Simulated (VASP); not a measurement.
# RbCaH3 (Cmmm) in VASP: notebook

Runs on RbCaH3. Level: r2SCAN. Tasks: single point.

All numbers are computed with VASP 6.6.1; they aren't measurements. Logs are shortened: lines on timing, memory, paths and dates and some standing lists are left out, and cuts for length are marked.

### Step 1. The cell of the first run

It takes space group Cmmm (No. 65, orthorhombic). The conventional cell has a = 6.350 Å, b = 6.511 Å, c = 4.547 Å, α = 90.00°, β = 90.00°, γ = 90.00°. Rb (site symmetry mmm) has 12 H at 3.18 to 3.26 Å and 8 Ca at 3.91 to 3.97 Å within 4.2 Å. Ca (site symmetry mmm) has 6 H at 2.27 Å within 3.0 Å. H (site symmetry mmm) has 2 Ca at 2.27 Å within 3.0 Å. H (site symmetry 2/m) has 2 Ca at 2.27 Å within 3.0 Å.

### Step 2. Single point, r2SCAN (strain +0.0250 x Voigt [0, 0, 0, 1, 0, 0])

File POSCAR:

```
RbCaH3
1.0
    4.5470000000      0.0000000000      0.0000000000
    0.0000000000      4.5470000000      0.0568375000
    0.0000000000      0.0568375000      4.5470000000
Rb Ca H
1 1 3
Direct
    0.0000000000      0.0000000000      0.0000000000
    0.5000000000      0.5000000000      0.5000000000
    0.0000000000      0.5000000000      0.5000000000
    0.5000000000      0.0000000000      0.5000000000
    0.5000000000      0.5000000000      0.0000000000
```

File INCAR.step1:

```
ALGO     = Normal         # electronic algorithm
EDIFF    = 1E-4           # SCF threshold, eV
ENCUT    = 520            # plane-wave cutoff, eV
GGA      = PE             # functional
ISMEAR   = 0              # smearing method
LASPH    = T              # aspherical terms in the spheres
LCHARG   = F              # write CHGCAR
LREAL    = F              # projectors in reciprocal space
LWAVE    = T              # write WAVECAR
NBANDS   = 19             # bands
NELM     = 60             # most SCF steps
PREC     = Accurate       # precision mode
SIGMA    = 0.05           # smearing width, eV
```

File INCAR.step2:

```
ALGO     = Normal         # electronic algorithm
EDIFF    = 1E-6           # SCF threshold, eV
ENCUT    = 520            # plane-wave cutoff, eV
ISIF     = 2              # what is computed and relaxed
ISMEAR   = 0              # smearing method
ISTART   = 1            
LASPH    = T              # aspherical terms in the spheres
LCHARG   = F              # write CHGCAR
LMIXTAU  = T            
LREAL    = F              # projectors in reciprocal space
LWAVE    = F              # write WAVECAR
METAGGA  = R2SCAN         # meta-GGA
NBANDS   = 19             # bands
NELM     = 60             # most SCF steps
PREC     = Accurate       # precision mode
SIGMA    = 0.05           # smearing width, eV
```

File KPOINTS:

```
k-points
0
Gamma
  6 6 6
```

Potentials or basis: VASP PAW PBE potentials, release 64 (Rb_sv, Ca_sv, H).

Command:

```console
$ cat potpaw_PBE.64/Rb_sv/POTCAR potpaw_PBE.64/Ca_sv/POTCAR potpaw_PBE.64/H/POTCAR > POTCAR
$ cp INCAR.step1 INCAR
$ mpirun -np 1 vasp_std > vasp.out
$ cp INCAR.step2 INCAR
$ mpirun -np 1 vasp_std > vasp.out
```

OUTCAR:

```text
EDIFF = 1E-6
   ENCUT = 520
   ISIF = 2
   ISMEAR = 0
   ISTART = 1
   LASPH = T
   LREAL = F
   METAGGA = R2SCAN
   NELM = 60
   PREC = Accurate

 ion  position               nearest neighbor table
   1  0.000  0.000  0.000-   3 3.18   3 3.18   4 3.22   4 3.22   5 3.22   5 3.22   4 3.22   5 3.22
                             4 3.22   5 3.22   3 3.26   3 3.26   2 3.91   2 3.91   2 3.91   2 3.91
   2  0.500  0.500  0.500-   1 3.91   1 3.91   1 3.91   1 3.91   1 3.97   1 3.97   1 3.97   1 3.97

   3  0.000  0.500  0.500-   1 3.18   1 3.18   1 3.26   1 3.26
   4  0.500  0.000  0.500-   1 3.22   1 3.22   1 3.22   1 3.22
   5  0.500  0.500  0.000-   1 3.22   1 3.22   1 3.22   1 3.22

  LATTYP: Found a base centered orthorhombic cell.
 ALAT       =     6.3500487048
 B/A-ratio  =     1.0253164557
 C/A-ratio  =     0.7160574999

  Lattice vectors:

 A1 = (   0.0000000000,  -0.0568375000,  -4.5470000000)
 A2 = (   0.0000000000,   4.5470000000,   0.0568375000)
 A3 = (   4.5470000000,   0.0000000000,   0.0000000000)

Analysis of symmetry for initial positions (statically):
=====================================================================
 Subroutine PRICEL returns:
 Original cell was already a primitive cell.

 Routine SETGRP: Setting up the symmetry group for a
 base centered orthorhombic supercell.

 Subroutine GETGRP returns: Found  8 space group operations
 (whereof  8 operations were pure point group operations)
 out of a pool of  8 trial point group operations.

The static configuration has the point symmetry D_2h.

Analysis of symmetry for dynamics (positions and initial velocities):
=====================================================================
 Subroutine PRICEL returns:
 Original cell was already a primitive cell.

 Routine SETGRP: Setting up the symmetry group for a
 base centered orthorhombic supercell.

 Subroutine GETGRP returns: Found  8 space group operations
 (whereof  8 operations were pure point group operations)
 out of a pool of  8 trial point group operations.

The dynamic configuration has the point symmetry D_2h.

 Subroutine INISYM returns: Found  8 space group operations
 (whereof  8 operations are pure point group operations),
 and found     1 'primitive' translations

----------------------------------------------------------------------------------------

                                     Primitive cell

  volume of cell :      93.9955

  direct lattice vectors                    reciprocal lattice vectors
     4.547000000  0.000000000  0.000000000     0.219925225  0.000000000  0.000000000
     0.000000000  4.547000000  0.056837500     0.000000000  0.219959594 -0.002749495
     0.000000000  0.056837500  4.547000000     0.000000000 -0.002749495  0.219959594

  length of vectors
     4.547000000  4.547355220  4.547355220     0.219925225  0.219976778  0.219976778

  position of ions in fractional coordinates (direct lattice)
     0.000000000  0.000000000  0.000000000
     0.500000000  0.500000000  0.500000000
     0.000000000  0.500000000  0.500000000
     0.500000000  0.000000000  0.500000000
     0.500000000  0.500000000  0.000000000

  ion indices of the primitive-cell ions
   primitive index   ion index
                 1           1
                 2           2
                 3           3
                 4           4
                 5           5

----------------------------------------------------------------------------------------

 KPOINTS: k-points

Automatic generation of k-mesh.
 Grid dimensions read from file:
 generate k-points for:    6    6    6

 Generating k-lattice:

  Cartesian coordinates                     Fractional coordinates (reciprocal lattice)
     0.036654204  0.000000000  0.000000000     0.166666667  0.000000000  0.000000000
     0.000000000  0.036659932 -0.000458249     0.000000000  0.166666667  0.000000000
     0.000000000 -0.000458249  0.036659932     0.000000000  0.000000000  0.166666667

  Length of vectors
     0.036654204  0.036662796  0.036662796

  Shift w.r.t. Gamma in fractional coordinates (k-lattice)
     0.000000000  0.000000000  0.000000000

 Subroutine IBZKPT returns following result:
 ===========================================

 Found     52 irreducible k-points:

 Following reciprocal coordinates:
            Coordinates               Weight
  0.000000  0.000000  0.000000      1.000000
  0.166667  0.000000  0.000000      2.000000
  0.333333  0.000000  0.000000      2.000000
  0.500000  0.000000  0.000000      1.000000
  0.000000  0.166667 -0.000000      4.000000
  0.166667  0.166667 -0.000000      8.000000
[... 16 lines left out ...]
  0.333333  0.333333  0.166667      8.000000
  0.500000  0.333333  0.166667      4.000000
 [... further k-points ...]
   k-points           NKPTS =     52   k-points in BZ     NKDIM =     52   number of bands    NBANDS=     19
   number of dos      NEDOS =    301   number of ions     NIONS =      5
   total plane-waves  NPLWV =  46656
   dimension x,y,z NGX =    36 NGY =   36 NGZ =   36
   dimension x,y,z NGXF=    72 NGYF=   72 NGZF=   72
   ions per type =               1   1   3
   NGX,Y,Z   is equivalent  to a cutoff of  13.16, 13.16, 13.16 a.u.
   NGXF,Y,Z  is equivalent  to a cutoff of  26.32, 26.32, 26.32 a.u.
 SYSTEM =  unknown system
   PREC   = accura    normal or accurate (medium, high low for compatibility)
   ISTART =      1    job   : 0-new  1-cont  2-samecut
   ICHARG =      0    charge: 1-file 2-atom 10-const
   ISPIN  =      1    spin polarized calculation?
   LNONCOLLINEAR =      F non collinear calculations
   LSORBIT =      F    spin-orbit coupling
   LASPH  =      T    aspherical Exc in radial PAW
   ENCUT  =  520.0 eV  38.22 Ry    6.18 a.u.   8.45  8.46  8.46*2*pi/ulx,y,z
   NELM   =     60;   NELMIN=  2; NELMDL=  0     # of ELM steps
   EDIFF  = 0.1E-05   stopping-criterion for ELM
   LREAL  =      F    real-space projection
   EDIFFG = 0.1E-04   stopping-criterion for IOM
   NSW    =      0    number of steps for IOM
   IBRION =     -1    ionic relax: 0-MD 1-quasi-New 2-CG
   NFREE  =      0    steps in history (QN), initial steepest desc. (CG)
   ISIF   =      2    stress and relaxation
   ISYM   =      2    0-nonsym 1-usesym 2-fastsym
   POTIM  = 0.5000    time-step for ionic-motion
   TEBEG  =    0.0;   TEEND  =   0.0 temperature during run
   PSTRESS=    0.0 pullay stress
   NELECT =      22.0000    total number of electrons
   NUPDOWN=      -1.0000    fix difference up-down
   EMIN   =  10.00;   EMAX   =-10.00  energy-range for DOS
   EFERMI =   0.00;   METHOD = LEGACY
   ISMEAR =     0;   SIGMA  =   0.05  broadening in eV -4-tet -1-fermi 0-gaus
   EFERMI_NEDOS =   21; number of points for ismear=-14 and -15
   IALGO  =     38    algorithm
   IMIX   =      4    mixing-type and parameters
     AMIX     =   0.40;   BMIX     =  1.00
     AMIX_MAG =   1.60;   BMIX_MAG =  1.00
  volume/ion in A,a.u.               =      18.80       126.86
  Fermi-wavevector in a.u.,A,eV,Ry     =   1.008897  1.906538 13.848998  1.017873
  Thomas-Fermi vector in A             =   2.141792
   LORBIT       =      0    0 simple, 1 ext, 2 COOP (PROOUT), +10 PAW based schemes
   METAGGA = R2SCAN    functional components
   LHFCALC =     F    Hartree Fock is set to
   AEXX    =    0.0000 exact exchange contribution
   IVDW    =     0    specifies the selected vdW correction
   LEPSILON=     F    determine dielectric tensor
   LRPA    =     F    only Hartree local field effects (RPA)
 non-spin polarized calculation
 Gauss-broadening in eV      SIGMA  =   0.05
  energy-cutoff  :      520.00
  volume of cell :       94.00
 maximum number of plane-waves:      2554
 NGX is ok and might be reduce to    36
   NGX = 17   NGY = 17   NGZ = 17

 number of electron      22.0000000 magnetization

 Free energy of the ion-electron system (eV)
  ---------------------------------------------------
  ext. energy  EPLUGINS =         0.00000000
  ---------------------------------------------------
  free energy    TOTEN  =       -33.78412004 eV

  energy without entropy =      -33.78412004  energy(sigma->0) =      -33.78412004

 E-fermi :  -1.2720     XC(G=0):  -8.1011

 val. band max:       -1.5195435094   @ k =   0.0000   0.5000   0.5000
 cond. band min:       2.1966344753   @ k =   0.0000   0.5000   0.5000
 fundamental gap:      3.7161779847
 Fermi energy:        -1.2720400753

 k-point     1 :       0.0000    0.0000    0.0000
  band No.  band energies     occupation
      1     -41.5279      2.00000
      2     -27.6933      2.00000
      3     -21.6700      2.00000
      4     -21.6603      2.00000
      5     -21.6505      2.00000
      6     -11.2093      2.00000
[... 11 lines left out ...]
     18       6.5877      0.00000
     19       6.5978      0.00000

 k-point     2 :       0.1667    0.0000    0.0000
  band No.  band energies     occupation
      1     -41.5276      2.00000
      2     -27.6919      2.00000
      3     -21.6696      2.00000
      4     -21.6682      2.00000
      5     -21.6501      2.00000
      6     -11.2538      2.00000
[... 11 lines left out ...]
     18       6.2655      0.00000
     19       7.0717      0.00000

 k-point     3 :       0.3333    0.0000    0.0000
  band No.  band energies     occupation
      1     -41.5272      2.00000
      2     -27.6890      2.00000
      3     -21.6838      2.00000
      4     -21.6688      2.00000
      5     -21.6494      2.00000
      6     -11.3474      2.00000
[... 11 lines left out ...]
     18       5.7963      0.00000
     19       6.7252      0.00000

 k-point     4 :       0.5000    0.0000    0.0000
  band No.  band energies     occupation
      1     -41.5269      2.00000
      2     -27.6876      2.00000
      3     -21.6915      2.00000
      4     -21.6684      2.00000
      5     -21.6490      2.00000
      6     -11.3927      2.00000
[... 407 lines left out ...]
     18       6.5583      0.00000
     19       7.2933      0.00000

 k-point    23 :       0.3333    0.3333    0.1667
  band No.  band energies     occupation
      1     -41.5262      2.00000
      2     -27.6831      2.00000
      3     -21.6869      2.00000
      4     -21.6829      2.00000
      5     -21.6619      2.00000
      6     -11.3166      2.00000
[... 11 lines left out ...]
     18       7.0393      0.00000
     19       7.6248      0.00000

 k-point    24 :       0.5000    0.3333    0.1667
  band No.  band energies     occupation
      1     -41.5260      2.00000
      2     -27.6817      2.00000
      3     -21.6909      2.00000
      4     -21.6866      2.00000
      5     -21.6616      2.00000
      6     -11.3498      2.00000
[... 11 lines left out ...]
     18       7.2784      0.00000
     19       7.5330      0.00000

 [... further k-points ...]
[... 5 lines left out ...]
  --------------------------------------------------------------------------------------
  -------------------------------------------------------------------------------------
  Total       -0.2674367     -0.2670939     -0.2670939      0.0000000     -0.2798710      0.0000000
  in kB       -4.5585278     -4.5526843     -4.5526843      0.0000000     -4.7704729      0.0000000
  external PRESSURE =      -4.5546321 kB  Pullay stress =       0.0000000 kB

 VOLUME and BASIS-vectors are now :
 -----------------------------------------------------------------------------
  energy-cutoff  :      520.00
  volume of cell :       94.00
      direct lattice vectors                 reciprocal lattice vectors
     4.547000000  0.000000000  0.000000000     0.219925225  0.000000000  0.000000000
     0.000000000  4.547000000  0.056837500     0.000000000  0.219959594 -0.002749495
     0.000000000  0.056837500  4.547000000     0.000000000 -0.002749495  0.219959594

 POSITION                                       TOTAL-FORCE (eV/Angst)
 -----------------------------------------------------------------------------------
      0.00000      0.00000      0.00000         0.000000     -0.000000      0.000000
      2.27350      2.30192      2.30192         0.000000      0.000000     -0.000000
      0.00000      2.30192      2.30192         0.000000     -0.000000     -0.000000
      2.27350      0.02842      2.27350         0.000000     -0.000000     -0.000000
      2.27350      2.27350      0.02842         0.000000     -0.000000     -0.000000
 -----------------------------------------------------------------------------------
    total drift:                                0.000000      0.000000      0.000000

  FREE ENERGIE OF THE ION-ELECTRON SYSTEM (eV)
  ---------------------------------------------------
  free  energy   TOTEN  =       -33.7841200384 eV

  energy  without entropy=      -33.7841200384  energy(sigma->0) =      -33.78412004
```

Run time: 6.5 min. Hardware: 1 thread of Oxide Virtual Turin-like, shared host; peak memory 0.25 GiB.

What came out:

* Free energy: -33.7841 eV
* Pressure: -0.5 GPa
* Band gap on the k mesh: 3.72 eV, direct

Levels at points of the mesh, in eV from the valence-band top:
| k point | band 9 | band 10 | band 11 | band 12 | band 13 | band 14 |
| --- | --- | --- | --- | --- | --- | --- |
| (0.00, 0.00, 0.00) | -2.72 | -0.40 | -0.39 | 6.76 | 6.80 | 6.86 |
| (0.50, 0.00, 0.00) | -1.51 | -0.68 | -0.17 | 6.26 | 6.27 | 6.44 |
| (0.00, 0.50, 0.00) | -1.51 | -0.68 | -0.17 | 6.26 | 6.27 | 6.43 |
| (0.50, 0.50, 0.00) | -1.14 | -0.06 | -0.06 | 3.72 | 5.65 | 5.65 |
| (0.00, 0.50, 0.50) | -1.14 | -0.12 | 0.00 | 3.72 | 5.65 | 5.66 |
| (0.50, 0.50, 0.50) | -0.30 | -0.24 | -0.18 | 4.92 | 4.97 | 5.02 |

Caveat: the cell differs from its parent crystal (strain +0.0250 x Voigt [0, 0, 0, 1, 0, 0]); the PAW data sets were made with another functional, which shifts forces and pressure a little. A k mesh can miss the band edges.

### Step 3. Single point, r2SCAN (strain +0.0050 x Voigt [0, 0, 0, 1, 0, 0])

Edit POSCAR of step 2 so:

```diff
@@ -3,4 +3,4 @@
     4.5470000000      0.0000000000      0.0000000000
-    0.0000000000      4.5470000000      0.0568375000
-    0.0000000000      0.0568375000      4.5470000000
+    0.0000000000      4.5470000000      0.0113675000
+    0.0000000000      0.0113675000      4.5470000000
 Rb Ca H
```

File INCAR.step1:

```
PREC = Accurate
ENCUT = 520
ISMEAR = 0
SIGMA = 0.05
LREAL = False
LASPH = True
NELM = 100
NBANDS = 19
GGA = PE
ALGO = Normal
EDIFF = 1E-4
LWAVE = True
LCHARG = False
```

File INCAR.step2:

```
PREC = Accurate
ENCUT = 520
EDIFF = 1E-6
ISMEAR = 0
SIGMA = 0.05
LREAL = False
LASPH = True
NELM = 100
ALGO = Normal
ISIF = 2
LWAVE = False
LCHARG = False
METAGGA = R2SCAN
LMIXTAU = True
NBANDS = 19
ISTART = 1
```

File KPOINTS:

```
Automatic mesh
0
Gamma
  6 6 6
```

Potentials or basis: VASP PAW PBE potentials, release 64 (Rb_sv, Ca_sv, H).

Command:

```console
$ cat potpaw_PBE.64/Rb_sv/POTCAR potpaw_PBE.64/Ca_sv/POTCAR potpaw_PBE.64/H/POTCAR > POTCAR
$ cp INCAR.step1 INCAR
$ mpirun -np 1 vasp_std > vasp.out
$ cp INCAR.step2 INCAR
$ mpirun -np 1 vasp_std > vasp.out
```

Run time: 4.9 min. Hardware: 1 thread of Oxide Virtual Turin-like, shared host; peak memory 0.25 GiB.

Results (log left out):

```yaml
Free_energy: -33.7874 eV
Pressure: -0.5 GPa
Band_gap_on_the_k_mesh: 3.77 eV, direct
```

Stress tensor (GPa, compression positive):
```
-0.46  0.00  0.00
 0.00 -0.46 -0.10
 0.00 -0.10 -0.46
```

Levels at points of the mesh, in eV from the valence-band top:
```
           k point  band 7  band 8  band 9  band 10  band 11  band 12  band 13  band 14  band 15  band 16
(0.00, 0.00, 0.00)   -9.64   -9.63   -2.67    -0.35    -0.35     6.85     6.86     6.87     8.11     8.12
(0.50, 0.00, 0.00)   -9.62   -9.62   -1.46    -0.63    -0.12     6.31     6.32     6.49     6.90     7.14
(0.00, 0.50, 0.00)   -9.62   -9.62   -1.46    -0.63    -0.12     6.31     6.31     6.49     6.90     7.14
(0.50, 0.50, 0.00)   -9.78   -9.61   -1.09    -0.01    -0.01     3.77     5.70     5.70     6.49     7.08
(0.00, 0.50, 0.50)   -9.78   -9.61   -1.09    -0.02     0.00     3.77     5.70     5.70     6.49     7.08
(0.50, 0.50, 0.50)   -9.75   -9.75   -0.20    -0.19    -0.18     5.01     5.02     5.03     6.55     7.12
```

Caveat: the cell differs from its parent crystal (strain +0.0050 x Voigt [0, 0, 0, 1, 0, 0]); the PAW data sets were made with another functional, which shifts forces and pressure a little. A k mesh can miss the band edges.
